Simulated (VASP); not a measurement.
All rows change the cell; the cell of one of them follows. Symmetry: Fm-3m, No. 225, cubic system. Conventional cell: a = 6.580 Å, b = 6.580 Å, c = 6.580 Å, α = 90.00°, β = 90.00°, γ = 90.00°. Be (site symmetry m-3m) is surrounded by 8 Ga at 2.85 Å. Ga (site symmetry m-3m) has 8 Ga at 2.85 Å as nearest neighbours. Ga (site symmetry -43m) has 4 Be at 2.85 Å and 4 Ga at 2.85 Å as nearest neighbours. The cell comes from a database or a generator and needn't be the stable form of this composition.

```csv
potentials or basis,cell,k mesh,gap on the mesh (eV),pressure (GPa)
"VASP PAW PBE potentials, release 64 (Be, Ga_d)","Mg replaced by Be, lengths x 0.947, strained and moved within the space group",6 × 6 × 6,none,-6.7
"VASP PAW PBE potentials, release 64 (Zn, Ga_d)","Mg replaced by Zn, lengths x 0.978, strained and moved within the space group",12 × 12 × 12,none,(a)
"VASP PAW PBE potentials, release 64 (Be, Ga_d)","Mg replaced by Be, lengths x 0.947, strained and moved within the space group",12 × 12 × 12,none,-6.6
"VASP PAW PBE potentials, release 64 (Zn, Ga_d)","Mg replaced by Zn, lengths x 0.978, strained and moved within the space group",6 × 6 × 6,none,-4.5
```

Alike in all rows: task single point; level PBEsol; no spin polarisation; cutoff (eV) 520; smearing gaussian 0.1 eV.

Q: Fill in the values left out.

A: (a) -4.2.

Caveats: the PAW data sets were made with another functional, which shifts forces and pressure a little.

A k mesh can miss the band edges, and the runs leave out spin-orbit coupling on Ga.

A gap of «none» marks a metal or a gap under the smearing width.

The runs don't all hold the same shells in valence.

Time and hardware: 4 timed runs behind this (PBEsol single point; inputs of 4 atoms) took 21 to 95 s of wall time each, on one MPI rank of Intel Xeon 6975P-C (Granite Rapids). Launch command: `mpirun -np 1 vasp_std > vasp.out`. The hosts were shared with other jobs, which can slow a run.
